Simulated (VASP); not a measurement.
# AlAs: dielectric tensor by level, part 3 of 4

Wanted: eps infinity of AlAs, and its cost. The cell is of the zinc-blende type, one of the forms listed for this formula. The start is a cell from a database of measured crystal structures.

VASP 6.6.1, plane waves and PAW; the level of theory is named at each step.

So far, mean electronic dielectric tensor with local fields: step 3 (DFPT at LDA) 9.52.

## 4. DFPT, random-phase approximation at LDA

Level of this step: LDA; plane waves and PAW (As, Al) (VASP).

LRPA = .TRUE. drops exchange and correlation from the local fields.

Input file INCAR:

```
SYSTEM = AlAs
PREC = Accurate
ENCUT = 400
EDIFF = 1E-08
NELM = 100
ISMEAR = 0
SIGMA = 0.01
LREAL = .FALSE.
ALGO = Normal
GGA = CA
NBANDS = 10
LWAVE = .FALSE.
LCHARG = .FALSE.
KPAR = 4
LEPSILON = .TRUE.
LRPA = .TRUE.
```

Input file POSCAR:

```
AlAs
1.0
    0.0000000000      2.8304000000      2.8304000000
    2.8304000000      0.0000000000      2.8304000000
    2.8304000000      2.8304000000      0.0000000000
As Al
1 1
Direct
    0.7500000000      0.7500000000      0.7500000000
    0.0000000000      0.0000000000      0.0000000000
```

Input file KPOINTS:

```
Automatic mesh
0
Gamma
16 16 16
0 0 0
```

Potentials, in the order of the species: As and Al (PBE family, release 64).

The run is started by

```
$ mpirun -np 4 vasp_std
```

The log of the run:

```text
[... set-up lines as in an earlier step ...]
 entering main loop
       N       E                     dE             d eps       ncg     rms          rms(c)
[... 13 cycles as in an earlier step ...]
   1 F= -.10510019E+02 E0= -.10510019E+02  d E =-.311492E-31
 Linear response reoptimize wavefunctions to high precision
[... 2 cycles as in an earlier step ...]
 Linear response G [H, r] |phi>, progress :
  Direction:   1
       N       E                     dE             d eps       ncg     rms
[... 13 cycles as in an earlier step ...]
 Linear response G [H, r] |phi>, progress :
  Direction:   2
       N       E                     dE             d eps       ncg     rms
[... 13 cycles as in an earlier step ...]
 Linear response G [H, r] |phi>, progress :
  Direction:   3
       N       E                     dE             d eps       ncg     rms
[... 12 cycles as in an earlier step ...]
 Linear response to external field (no local field effect), progress :
  Direction:   1
       N       E                     dE             d eps       ncg     rms          rms(c)
RMM:   1     0.991234781590E+06    0.99123E+06   -0.58764E+00  6720   0.353E+00
RMM:   2     0.991234749735E+06   -0.31855E-01   -0.14201E-02  4745   0.621E-01
RMM:   3     0.991234749620E+06   -0.11497E-03   -0.20131E-04  4828   0.753E-02
RMM:   4     0.991234749618E+06   -0.18530E-05   -0.60747E-06  4974   0.130E-02
RMM:   5     0.991234749618E+06   -0.65542E-07   -0.26386E-07  4959   0.267E-03
RMM:   6     0.991234749618E+06    0.11642E-09   -0.72268E-09  5033   0.556E-04
 change of polarisation eV/A/(eV/A) component  1 :     2.791     1.618     0.277
 dielectric tensor                  component  1 :    12.135     6.457     1.106
 Linear response to external field (no local field effect), progress :
  Direction:   2
       N       E                     dE             d eps       ncg     rms          rms(c)
RMM:   1     0.991234670850E+06    0.99123E+06   -0.64417E+00  6683   0.362E+00
RMM:   2     0.991234637453E+06   -0.33397E-01   -0.17040E-02  4782   0.655E-01
RMM:   3     0.991234637307E+06   -0.14588E-03   -0.22403E-04  4813   0.794E-02
RMM:   4     0.991234637305E+06   -0.21404E-05   -0.68483E-06  4977   0.135E-02
RMM:   5     0.991234637305E+06   -0.56345E-07   -0.28375E-07  4967   0.274E-03
RMM:   6     0.991234637305E+06   -0.11642E-09   -0.76441E-09  5033   0.568E-04
 change of polarisation eV/A/(eV/A) component  2 :     1.618     3.015    -0.431
 dielectric tensor                  component  2 :     6.457    13.031    -1.720
 Linear response to external field (no local field effect), progress :
  Direction:   3
       N       E                     dE             d eps       ncg     rms          rms(c)
RMM:   1     0.991235580527E+06    0.99124E+06   -0.21946E+00  6590   0.250E+00
RMM:   2     0.991235563635E+06   -0.16892E-01   -0.60423E-03  4714   0.436E-01
RMM:   3     0.991235563588E+06   -0.47899E-04   -0.86090E-05  4740   0.546E-02
RMM:   4     0.991235563587E+06   -0.81514E-06   -0.24175E-06  4940   0.935E-03
RMM:   5     0.991235563587E+06   -0.28173E-07   -0.81201E-08  4892   0.200E-03
RMM:   6     0.991235563587E+06   -0.32596E-08    0.10335E-09  4971   0.418E-04
 change of polarisation eV/A/(eV/A) component  3 :     0.278    -0.431     1.163
 dielectric tensor                  component  3 :     1.110    -1.719     5.639
 Linear response to external field, progress :
  Direction:   1
       N       E                     dE             d eps       ncg     rms          rms(c)
 local field effects only on Hartree level (RPA) included
RMM:   1     0.991235010818E+06    0.99124E+06   -0.48393E+00 28543   0.322E+00
RMM:   2     0.991234983607E+06   -0.27212E-01   -0.12411E-02 20308   0.571E-01    0.147E+00
RMM:   3     0.991235111568E+06    0.12796E+00   -0.92322E-02 20119   0.128E+00    0.687E-01
RMM:   4     0.991235145331E+06    0.33763E-01   -0.54110E-02 20284   0.105E+00    0.116E-01
RMM:   5     0.991235145944E+06    0.61316E-03   -0.18896E-03 20778   0.252E-01    0.179E-02
RMM:   6     0.991235145948E+06    0.45351E-05   -0.57071E-05 21082   0.392E-02    0.119E-02
RMM:   7     0.991235145954E+06    0.52240E-05   -0.65405E-06 21171   0.147E-02    0.140E-03
RMM:   8     0.991235145954E+06    0.14051E-06   -0.29755E-07 21758   0.272E-03    0.360E-04
RMM:   9     0.991235145954E+06   -0.79162E-08   -0.34349E-08 22437   0.654E-04    0.119E-04
 change of polarisation eV/A/(eV/A) component  1 :     1.998     0.513     0.298
 dielectric tensor                  component  1 :     8.972     2.048     1.189
 Linear response to external field, progress :
  Direction:   2
       N       E                     dE             d eps       ncg     rms          rms(c)
 local field effects only on Hartree level (RPA) included
RMM:   1     0.991235010688E+06    0.99124E+06   -0.48406E+00 28545   0.322E+00
RMM:   2     0.991234983607E+06   -0.27080E-01   -0.12414E-02 20308   0.571E-01    0.147E+00
RMM:   3     0.991235111567E+06    0.12796E+00   -0.92311E-02 20120   0.128E+00    0.687E-01
RMM:   4     0.991235145331E+06    0.33764E-01   -0.54103E-02 20282   0.105E+00    0.116E-01
RMM:   5     0.991235145944E+06    0.61286E-03   -0.18897E-03 20776   0.252E-01    0.179E-02
RMM:   6     0.991235145948E+06    0.45674E-05   -0.57057E-05 21085   0.392E-02    0.119E-02
RMM:   7     0.991235145954E+06    0.51745E-05   -0.65738E-06 21151   0.147E-02    0.140E-03
RMM:   8     0.991235145954E+06    0.15181E-06   -0.29740E-07 21768   0.273E-03    0.360E-04
RMM:   9     0.991235145954E+06   -0.39581E-08    0.11341E-08 22494   0.653E-04    0.119E-04
 change of polarisation eV/A/(eV/A) component  2 :     0.363     1.998     0.361
 dielectric tensor                  component  2 :     1.448     8.972     1.440
 Linear response to external field, progress :
  Direction:   3
       N       E                     dE             d eps       ncg     rms          rms(c)
 local field effects only on Hartree level (RPA) included
RMM:   1     0.991235010804E+06    0.99124E+06   -0.48394E+00 28543   0.322E+00
RMM:   2     0.991234983607E+06   -0.27197E-01   -0.12409E-02 20309   0.571E-01    0.147E+00
RMM:   3     0.991235111567E+06    0.12796E+00   -0.92300E-02 20121   0.128E+00    0.687E-01
RMM:   4     0.991235145331E+06    0.33764E-01   -0.54100E-02 20285   0.105E+00    0.116E-01
RMM:   5     0.991235145944E+06    0.61291E-03   -0.18897E-03 20775   0.252E-01    0.179E-02
RMM:   6     0.991235145948E+06    0.45749E-05   -0.57063E-05 21101   0.392E-02    0.119E-02
RMM:   7     0.991235145954E+06    0.51737E-05   -0.65697E-06 21159   0.147E-02    0.140E-03
RMM:   8     0.991235145954E+06    0.15146E-06   -0.30569E-07 21776   0.272E-03    0.360E-04
RMM:   9     0.991235145954E+06   -0.38417E-08   -0.36893E-08 22447   0.653E-04    0.119E-04
 change of polarisation eV/A/(eV/A) component  3 :     0.315     0.496     1.998
 dielectric tensor                  component  3 :     1.256     1.980     8.972
```

It took 3.6 min on 4 MPI ranks of Intel Xeon Platinum 8259CL at 2.50GHz (Skylake/Cascade Lake), shared host; peak memory 2.2 GiB; 13 min of CPU time.

Parts of OUTCAR (step 4):

```text
The static configuration has the point symmetry T_d .

 Found    145 irreducible k-points:

   NELECT =       8.0000    total number of electrons

 PIEZOELECTRIC TENSOR FIELD DIRECTION 3  (C/m^2)
 -----------------------------------------------------------------------------
    -0.00018  0.59811  0.00000
     0.59811 -0.00018  0.00000
     0.00000  0.00000 -0.00019

 MACROSCOPIC STATIC DIELECTRIC TENSOR (including local field effects in RPA (Hartree))
 ------------------------------------------------------
           8.972013    -0.000000     0.000000
          -0.000000     8.972013     0.000000
           0.000000    -0.000000     8.972013
 ------------------------------------------------------

[... 11 parts as in an earlier step ...]
```

Electronic dielectric tensor with local fields:

```
8.97 0.00 0.00
0.00 8.97 0.00
0.00 0.00 8.97
```

The electronic dielectric tensor with local fields is isotropic, 8.97.

## 5. Orbitals for finite field at HSE06

A hybrid converges faster from good orbitals, so a cheap LDA run writes WAVECAR first.

Input file INCAR:

```
SYSTEM = AlAs
PREC = Accurate
ENCUT = 400
EDIFF = 1E-05
NELM = 100
ISMEAR = 0
SIGMA = 0.01
LREAL = .FALSE.
ALGO = Normal
GGA = CA
NBANDS = 10
LORBIT = 11
LWAVE = .TRUE.
LCHARG = .FALSE.
KPAR = 4
```

POSCAR is that of step 4.

Input file KPOINTS:

```
Automatic mesh
0
Gamma
6 6 6
0 0 0
```

The run is started by

```
$ mpirun -np 4 vasp_std
```

The log of the run:

```text
[... set-up lines as in an earlier step ...]
 entering main loop
       N       E                     dE             d eps       ncg     rms          rms(c)
DAV:   1     0.113189211579E+02    0.11319E+02   -0.27643E+03   328   0.495E+02
DAV:   2    -0.100434363882E+02   -0.21362E+02   -0.20338E+02   428   0.826E+01
DAV:   3    -0.108286366501E+02   -0.78520E+00   -0.78455E+00   426   0.168E+01
DAV:   4    -0.108324689559E+02   -0.38323E-02   -0.38321E-02   390   0.139E+00
DAV:   5    -0.108325264948E+02   -0.57539E-04   -0.57539E-04   394   0.164E-01    0.317E+00
DAV:   6    -0.105594200391E+02    0.27311E+00   -0.46061E-01   340   0.262E+00    0.179E+00
DAV:   7    -0.105003580896E+02    0.59062E-01   -0.20143E-01   368   0.184E+00    0.660E-01
DAV:   8    -0.104967742394E+02    0.35839E-02   -0.13771E-02   346   0.580E-01    0.820E-02
DAV:   9    -0.104967337114E+02    0.40528E-04   -0.73999E-04   358   0.147E-01    0.401E-02
DAV:  10    -0.104967470182E+02   -0.13307E-04   -0.34885E-05   358   0.332E-02    0.978E-03
DAV:  11    -0.104967481239E+02   -0.11058E-05   -0.28463E-06   190   0.932E-03
   1 F= -.10496748E+02 E0= -.10496748E+02  d E =-.859149E-37
 writing wavefunctions
```

Elapsed: 2.2 s, on 4 MPI ranks; peak memory 0.49 GiB.

Parts of OUTCAR (step 5):

```text
   k-points           NKPTS =     16   k-points in BZ     NKDIM =     16   number of bands    NBANDS=     10

   NELECT =       8.0000    total number of electrons

 E-fermi :   3.7609

 k-point     1 :       0.0000    0.0000    0.0000
  band No.  band energies     occupation
      1      -8.2244      2.00000
      2       3.6738      2.00000
      3       3.6738      2.00000
      4       3.6738      2.00000
      5       5.5691      0.00000
      6       7.9177      0.00000
      7       7.9177      0.00000
      8       7.9177      0.00000
      9      12.2981      0.00000
    ...

  Total       -0.1682570     -0.1682570     -0.1682570      0.0000000      0.0000000      0.0000000
  in kB       -5.9444292     -5.9444292     -5.9444292      0.0000000      0.0000000      0.0000000
  external PRESSURE =      -5.9444292 kB  Pullay stress =       0.0000000 kB

  FREE ENERGIE OF THE ION-ELECTRON SYSTEM (eV)
  ---------------------------------------------------
  free  energy   TOTEN  =       -10.4967481239 eV

  energy  without entropy=      -10.4967481239  energy(sigma->0) =      -10.49674812

[... 7 parts as in an earlier step ...]

[... 10 further parts left out ...]
```

This step gave:

```yaml
free_energy_toten: -10.50 eV
fermi_energy: 3.761 eV
pressure: -0.5944 GPa
gap_on_the_k_mesh: 1.328 eV
least_direct_gap_on_the_k_mesh: 1.895 eV
```

The run ends at a pressure of -0.59 GPa.

(Part 3 of 4 ends here.)

[Lines on the potential files, build, host, timing and source positions are cut from VASP's logs without a mark.]

[Logs are printed without paths, hosts, clocks, repeated set-up lines and the standing remarks that a program may print on its own settings, such as how far it seeks lower states.]

[Hosts, paths, dates, database ids (printed as entryN), source tags and the programs' standing remarks are cut or masked in the printed files.]
